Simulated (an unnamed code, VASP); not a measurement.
# Cross-check of CeO2 between VASP and the unnamed code, part 2 of 2

One calculation is typed for both programs; each brings its own data sets. How far apart do they land? The cell is taken from a series of runs on this material, whose earlier steps may have relaxed, scaled, displaced or heated it; both programs get it as it stands.

VASP 6.6.1 and the unnamed code.

So far: Set-up; VASP: single point, HSE06.

## Step 3: unnamed code: single point, HSE06

Level of this step: the unnamed code beside VASP: Kohn-Sham DFT, plane waves, HSE06 (unnamed code).

The unnamed code runs on its PAW soft_1 files.

The same cell, functional and mesh now go to the unnamed code, which takes its cutoff from its data sets.

Contents of input.yaml:

```yaml
crystal:
  lattice:
    - [0.0, 2.6766135, 2.6766135]
    - [2.6766135, 0.0, 2.6766135]
    - [2.6766135, 2.6766135, 0.0]
  atoms:
    - { symbol: Ce, position: [0.0, 0.0, 0.0] }
    - { symbol: O, position: [0.25, 0.25, 0.25] }
    - { symbol: O, position: [0.75, 0.75, 0.75] }
kpoints:
  mp_grid: { grid: [4, 4, 4] }
  band_path:
    path:
      - [0.0, 0.0, 0.0]
      - [0.5, 0.0, 0.5]
      - [0.625, 0.25, 0.625]
      - [0.375, 0.375, 0.75]
      - [0.5, 0.5, 0.5]
      - [0.5, 0.25, 0.75]
      - [0.2625, 0.2625, 0.525]
    npoints: 1
hamiltonian:
  xc: hse06
  pseudopotentials: { kind: paw, paw: { folder: soft_1 } }
scf:
  occupations: { method: fixed }
  n_extra_bands: 5
output:
  eigenvalues: true
```

Command:

```
> dft run input.yaml --threads 3 --pin off --max-ram 92160MiB --backend cuda --events-out ev --progress --plain --runs-dir out --devices 1 --max-vram 13GiB
```

Numbers of over 12 decimals in the logs are rounded to 6 here.

Log:

```text
scf.n_extra_bands = 5 over 12 filled bands (N_el = 24.0): the run solves 17 bands
GPUs: using 1 of 1 available (devices: 1).
Engine: dft, x86_64-unknown-linux-gnu
Pseudopotentials: kind: paw
Pseudopotential: Ce, paw, valence charge 12, recommended cutoff 420 eV (normal), soft_1/Ce.paw
Pseudopotential: O, paw, valence charge 6, recommended cutoff 420 eV (normal), soft_1/O.paw
Functional definition: HSE06
  parameter a = 0.25
  parameter omega = 0.11/bohr
  exchange = pbe_x - a*pbe_x_sr(omega) + a*exact_x_sr(omega)
  correlation = pbe_c
davidson cushion auto → on  (no smearing: the cushion is to keep the highest requested band from converging to the state above it; pin scf.eigensolver.cushion to override)
device memory: the entry about to start is reckoned to put 0.8 GiB on a device that reports 49.2 GiB free (of which the cap on the GPU budget leaves the run 13.0 GiB)
GPU FFT provider: cuFFT
GPU libraries: cuBLAS 13.8.2, cuFFT 12.4.0, cuSOLVER 12.3.4
Crystal: 3 atoms, lattice volume = 38.352 Å³
Basis set: ecut = 420 eV, 749 PW (Γ)
Bands: 17, of which v1, the nominal top of the filled ones, is band 12 counted from 1 (11 counted from 0)
Symmetry: 48 space group operations
Space group: Fm-3m (ITA 225), of the structure as read, at distance tolerance 3.4e-5 Å
k-points: 8 of 64
Non-local potential: Ce, projectors of the file, l = 0: 3, l = 1: 2, l = 2: 2, l = 3: 3
Non-local potential: O, projectors of the file, l = 0: 2, l = 1: 2, l = 2: 1
PAW form: soft (Blöchl's): semilocal exchange-correlation on the pseudo side does not see the compensation charge
PAW frozen core: Ce, regenerated for the run's functional, and the local potential with it (the file was generated under x = pbe(κ = 0.804, μ = 0.219515), c = pbe(β = 0.066725))
PAW frozen core: O, regenerated for the run's functional, and the local potential with it (the file was generated under x = pbe(κ = 0.804, μ = 0.219515), c = pbe(β = 0.066725))
PAW one-centre angular grid: Ce, 590 points (default); XC on 64 Gauss nodes
PAW one-centre angular grid: O, 110 points (default); XC on 96 Gauss nodes
Initial density: superposition of atomic densities (chi_scale 0.1, normalization cell, long waves kept (reshape's long-wave potential 0.00 eV rms))
Initial wavefunctions: pseudopotential atomic-orbital guess
GPU buffer pool allocated for 19683 grid points (all kernels)
GPU transforms: local potential and band sums: pruned to the plane-wave sphere, on 25×25×25
Functional: x = pbe(κ = 0.804, μ = 0.219515), c = pbe(β = 0.066725), warm-up for x = pbe(κ = 0.804, μ = 0.219515) + 0.25 (exact − pbe) at short range (hse, ω = 0.207870 Å⁻¹), c = pbe(β = 0.066725); HSE06 as pw.x's `hse` composes it (authors' and Libxc's form: `xc: wpbeh`)
SCF iter   1: F=—  HF=-7715.777007 eV  |F-HF|=—  |Δ(HF+E_count)|=         —  Δρ=4.87e-2  dr2=6.63e-1  ethr=1.00e-1  ⟨swp⟩=3.0  Hψ=391  notcnv=0
preconditioner: auto → none  [insulator: Δε(μ)=2.240 eV  Ē_g=10.611 eV  n_scr=14 (ndim 8)  ℏωp=28.1 eV  f_vac=0.000]
SCF iter   2: F=—  HF=-7715.991170 eV  |F-HF|=—  |Δ(HF+E_count)|=   2.14e-1  Δρ=3.95e-2  dr2=6.74e-1  ethr=2.76e-3  ⟨swp⟩=4.0  Hψ=436  notcnv=0
SCF iter   3: F=—  HF=-7716.365292 eV  |F-HF|=—  |Δ(HF+E_count)|=   3.74e-1  Δρ=7.51e-2  dr2=2.39e0  ethr=2.76e-3  ⟨swp⟩=4.0  Hψ=453  notcnv=0  recentre
SCF iter   4: F=—  HF=-7715.962579 eV  |F-HF|=—  |Δ(HF+E_count)|=   4.03e-1  Δρ=1.66e-2  dr2=1.21e-1  ethr=2.76e-3  ⟨swp⟩=3.5  Hψ=368  notcnv=0
iter 5 solved again at ethr=1.80e-5 eV; its pass at ethr=5.05e-4 eV (dr2=4.33e-3 eV) is discarded
SCF iter   5: F=—  HF=-7715.957904 eV  |F-HF|=—  |Δ(HF+E_count)|=   4.67e-3  Δρ=2.97e-3  dr2=2.35e-3  ethr=1.80e-5  ⟨swp⟩=4.9  Hψ=788  notcnv=0
eigensolver tolerance schedule: the retry pair's looser diagonalisation over-reported the residual by 0.84 of it (diagonalisation noise at 0.90 of the residual, at the tolerance the schedule requests for it); recorded, not acted on — ethr = c·dr2/N_el stays at c = 1.0e-1
SCF iter   6: F=—  HF=-7715.958697 eV  |F-HF|=—  |Δ(HF+E_count)|=   7.93e-4  Δρ=1.26e-3  dr2=6.83e-4  ethr=9.80e-6  ⟨swp⟩=3.1  Hψ=349  notcnv=0
SCF iter   7: F=-7715.958273 eV  HF=-7715.958677 eV  |F-HF|=4.04e-4  |Δ(HF+E_count)|=   1.94e-5  Δρ=9.79e-4  dr2=3.76e-4  ethr=2.85e-6  ⟨swp⟩=2.6  Hψ=310  notcnv=0
SCF 1 stopped early in 7 iterations: F = -7715.958273 eV  dr2 = 3.76e-4
  greatest PAW one-centre occupation: 0.982 electrons in one spin orbital (limit 2), on the Ce atom at site 0 (counted from 0), in its partial waves of l = 0
device memory: the entry about to start is reckoned to put 1.5 GiB on a device that reports 48.6 GiB free (of which the cap on the GPU budget leaves the run 13.0 GiB)
GPU FFT provider: cuFFT
GPU libraries: cuBLAS 13.8.2, cuFFT 12.4.0, cuSOLVER 12.3.4
Initial density: handed on by an earlier stage of this run
Initial wavefunctions: those handed on with the density
GPU buffer pool allocated for 19683 grid points (all kernels)
GPU transforms: local potential and band sums: pruned to the plane-wave sphere, on 25×25×25
Functional: x = pbe(κ = 0.804, μ = 0.219515) + 0.25 (exact − pbe) at short range (hse, ω = 0.207870 Å⁻¹), c = pbe(β = 0.066725); HSE06 as pw.x's `hse` composes it (authors' and Libxc's form: `xc: wpbeh`)
Exchange kernel: α = 0.2500, screened, ω = 0.2079 Å⁻¹, Wigner–Seitz truncation, v(0) = 1017.9047 eV·Å³, q-mesh 4×4×4, nearest image of the exchange supercell L = 15.14 Å, pair-density grid 15×15×15, without the augmentation charges, whose exchange is taken in its separable form by FFT convolution over the k-point mesh (sized by the pseudopotential files, 24×24×24 at the most), smooth part of the exact exchange by density-matrix convolution in up to 942.5 MiB of GPU memory as planned if the GPU has room (build and FFT work areas not counted)
Frozen-core exchange: fock
SCF iter   1: F=—  HF=-7719.254851 eV  |F-HF|=—  |Δ(HF+E_count)|=         —  Δρ=5.18e-2  dr2=1.46e0  ethr=1.57e-5  ⟨swp⟩=8.0  Hψ=750  notcnv=0
preconditioner: auto → none  [insulator: Δε(μ)=5.389 eV  Ē_g=14.485 eV  n_scr=14 (ndim 8)  ℏωp=28.1 eV  f_vac=0.033]
SCF iter   2: F=—  HF=-7718.893109 eV  |F-HF|=—  |Δ(HF+E_count)|=   3.62e-1  Δρ=1.88e-2  dr2=1.84e-1  ethr=1.57e-5  ⟨swp⟩=5.6  Hψ=635  notcnv=0  defer=1
[...]
SCF iter   4: F=—  HF=-7718.891459 eV  |F-HF|=—  |Δ(HF+E_count)|=   2.27e-3  Δρ=2.89e-3  dr2=4.68e-3  ethr=1.57e-5  ⟨swp⟩=4.1  Hψ=487  notcnv=0
SCF iter   5: F=—  HF=-7718.901145 eV  |F-HF|=—  |Δ(HF+E_count)|=   9.69e-3  Δρ=6.32e-3  dr2=1.70e-2  ethr=1.46e-5  ⟨swp⟩=4.0  Hψ=373  notcnv=0
SCF iter   6: F=—  HF=-7718.898387 eV  |F-HF|=—  |Δ(HF+E_count)|=   2.76e-3  Δρ=3.00e-3  dr2=4.05e-3  ethr=1.46e-5  ⟨swp⟩=3.0  Hψ=328  notcnv=0
SCF iter   7: F=-7718.897556 eV  HF=-7718.897569 eV  |F-HF|=1.27e-5  |Δ(HF+E_count)|=   8.18e-4  Δρ=1.93e-4  dr2=2.15e-5  ethr=1.46e-5  ⟨swp⟩=3.9  Hψ=364  notcnv=0
SCF 2 stopped early in 7 iterations: F = -7718.897556 eV  dr2 = 2.15e-5
  greatest PAW one-centre occupation: 0.984 electrons in one spin orbital (limit 2), on the Ce atom at site 0 (counted from 0), in its partial waves of l = 0
hybrid outer 1: dexx = +5.360e-2 eV, tail = 1.66e-4 eV
GPU FFT provider: cuFFT
GPU libraries: cuBLAS 13.8.2, cuFFT 12.4.0, cuSOLVER 12.3.4
GPU buffer pool allocated for 19683 grid points (all kernels)
GPU transforms: local potential and band sums: pruned to the plane-wave sphere, on 25×25×25
Exchange kernel: α = 0.2500, screened, ω = 0.2079 Å⁻¹, Wigner–Seitz truncation, v(0) = 1017.9047 eV·Å³, q-mesh 4×4×4, nearest image of the exchange supercell L = 15.14 Å, pair-density grid 15×15×15, without the augmentation charges, whose exchange is taken in its separable form by FFT convolution over the k-point mesh (sized by the pseudopotential files, 24×24×24 at the most), smooth part of the exact exchange by density-matrix convolution in up to 942.5 MiB of GPU memory as planned if the GPU has room (build and FFT work areas not counted)
Frozen-core exchange: fock
SCF iter   1: F=—  HF=-7718.897288 eV  |F-HF|=—  |Δ(HF+E_count)|=         —  Δρ=4.05e-4  dr2=6.93e-5  ethr=3.46e-6  ⟨swp⟩=2.9  Hψ=328  notcnv=0
preconditioner: auto → none  [insulator: Δε(μ)=3.731 eV  Ē_g=12.928 eV  n_scr=14 (ndim 8)  ℏωp=28.1 eV  f_vac=0.034]
iter 2 solved again at ethr=4.85e-9 eV; its pass at ethr=2.83e-7 eV (dr2=1.16e-6 eV) is discarded
SCF iter   2: F=—  HF=-7718.897275 eV  |F-HF|=—  |Δ(HF+E_count)|=   1.30e-5  Δρ=7.78e-5  dr2=1.36e-6  ethr=4.85e-9  ⟨swp⟩=4.2  Hψ=796  notcnv=0
eigensolver tolerance schedule: the retry pair's looser diagonalisation over-reported the residual by 0.19 of it (diagonalisation noise at 0.19 of the residual, at the tolerance the schedule requests for it); recorded, not acted on — ethr = c·dr2/N_el stays at c = 1.0e-1
SCF iter   3: F=—  HF=-7718.897278 eV  |F-HF|=—  |Δ(HF+E_count)|=   3.54e-6  Δρ=3.98e-5  dr2=3.59e-7  ethr=4.08e-9  ⟨swp⟩=4.5  Hψ=486  notcnv=0
SCF iter   4: F=—  HF=-7718.897278 eV  |F-HF|=—  |Δ(HF+E_count)|=   1.13e-7  Δρ=1.47e-5  dr2=1.11e-7  ethr=1.40e-9  ⟨swp⟩=3.6  Hψ=352  notcnv=0
SCF iter   5: F=-7718.897278 eV  HF=-7718.897278 eV  |F-HF|=2.14e-9  |Δ(HF+E_count)|=   1.95e-8  Δρ=3.23e-6  dr2=1.16e-8  ethr=3.62e-10  ⟨swp⟩=4.0  Hψ=416  notcnv=0
SCF 3 converged in 5 iterations: F = -7718.897278 eV  dr2 = 1.16e-8
hybrid outer 2: dexx = +3.545e-6 eV, tail = 6.50e-8 eV, Δε = 9.05e-3 eV (about 1.90e-4 eV left of the loop's levels)
the search or the solves at the SCF's close seem to have found levels that the self-consistency loop had missed (the run counts 2). By its estimate they hold under 1e-12 electrons; where the run keeps them, the occupations were computed again with them
device memory: the entry about to start is reckoned to put 0.3 GiB on a device that reports 36.0 GiB free (of which the cap on the GPU budget leaves the run 13.0 GiB)
NSCF: frozen V_eff on 7 k-points
hybrid SCF converged: 2 outer / 12 inner (+7 warm-up), last move |dexx| = 3.54e-6 eV, tail = 6.50e-8 eV
Stability not checked: this state was not tested for a lower state beside it, because the functional holds exact exchange (a hybrid, or Hartree-Fock), whose exchange loop this test does not read (fock_operator; see scf.lower_state_search)
Free energy (F): -7718.897278 eV
Frozen-core exchange: fock
Harris-Foulkes:  -7718.897278 eV  (|F-HF|=2.14e-9)
Internal energy: -7718.897278 eV  (E = F + TS)
E sigma→0 (E₀):  -7718.897278 eV
Fermi energy:    10.523676 eV
--- Per-component energies (eV) ---
  E_band       = -9.736727
  E_kinetic    = 588.427807
  E_local      = -888.767236  (includes V_loc(G=0)·N_el)
  E_nonlocal   = 188.052264
  E_hartree    = 334.739868
  E_xc         = -238.973113
  E_vxc        = -290.272411  (∫ρ·V_xc dr)
  E_exx        = -64.124638  (= α·E_x^exact, valence–valence)
  E_paw        = -5889.961714  (= ΣΔE_a)
  E_vpaw       = -148.406404  (= ΣTr[D̂ρ^β])
  E_aug_tail   = 0.001546  (compensation charges beyond the density's cutoff)
  E_ewald      = -1748.096813
  E_core_change = -0.195248  (= ΣΔE_core)
  E_smearing   = -0.000000  (= −TS)
  E_closure    = -0.000000  (closes the sum)
  Σ components = -7718.897278   (vs F -7718.897278, Δ=0.00e0)
--- Band table (eV; the first three rows and the last of 8) ---
  k-point 0: bands = [... 8 lower, 5.9711, 9.8395, 9.8395, 9.8395, 14.7931, 14.7931, 14.7931, 14.8111, ... 1 higher]
  k-point 1: bands = [... 8 lower, 7.5219, 9.3828, 9.6280, 9.6280, 14.6793, 14.6793, 14.7992, 14.8010, ... 1 higher]
  k-point 2: bands = [... 8 lower, 9.0386, 9.1033, 9.6171, 9.6171, 14.2430, 14.5738, 14.5738, 14.8052, ... 1 higher]
  k-point 7: bands = [... 8 lower, 9.2771, 9.2771, 9.6672, 9.6782, 14.3452, 14.5640, 14.5640, 14.8565, ... 1 higher]
```

It took 11 s on 1 × NVIDIA H100 80GB HBM3 (shared by up to 6 runs) with 3 threads of AMD EPYC 7R13 (Zen 3), shared host; peak memory 1 GiB.

In the SCF lines HF is the Harris–Foulkes energy and dr2 the Hartree energy of the density residual, in eV; the loop may stop once dr2 is under the threshold and the program's other checks hold. Hψ counts applications of the Hamiltonian.

## Step 4: Side by side

Known differences besides the potentials themselves: exact exchange at q = 0 is treated differently, which shows on coarse meshes; VASP keeps PBE cores, the unnamed code makes them for the functional; fixed occupations in the unnamed code, narrow Gaussian smearing in VASP; the cutoff is 420 eV in the unnamed code and 520 eV in VASP; VASP takes a coarser grid for exact exchange (PRECFOCK = Fast). Total energies have different zeros and are not compared.

Compared:

| quantity | unnamed code | VASP | difference |
| --- | --- | --- | --- |
| gap on the k mesh (eV) | 3.719 | 3.682 | +0.037 |

A gap on the mesh is an upper bound, since the band edges may lie between its points.

## Step 5: Summary of results

```yaml
difference_in_gap_on_the_k_mesh_single_point_hse06: 0.037 eV
```

In words: The difference in gap on the k mesh is 0.037 eV (single point, HSE06), within the 0.08 eV picked in this series as the mark of a large difference. How closely two codes agree says nothing of how well the functional describes the real material.

[Lines on the potential files, build, host, timing and source positions are cut from VASP's logs without a mark.]

[Logs are printed without paths, hosts, clocks, repeated set-up lines and the standing remarks that a program may print on its own settings, such as how far it seeks lower states.]

[Hosts, paths, dates, database ids (printed as entryN), source tags and the programs' standing remarks are cut or masked in the printed files.]

[VASP runs that did not converge can be left out without a line of their own.]
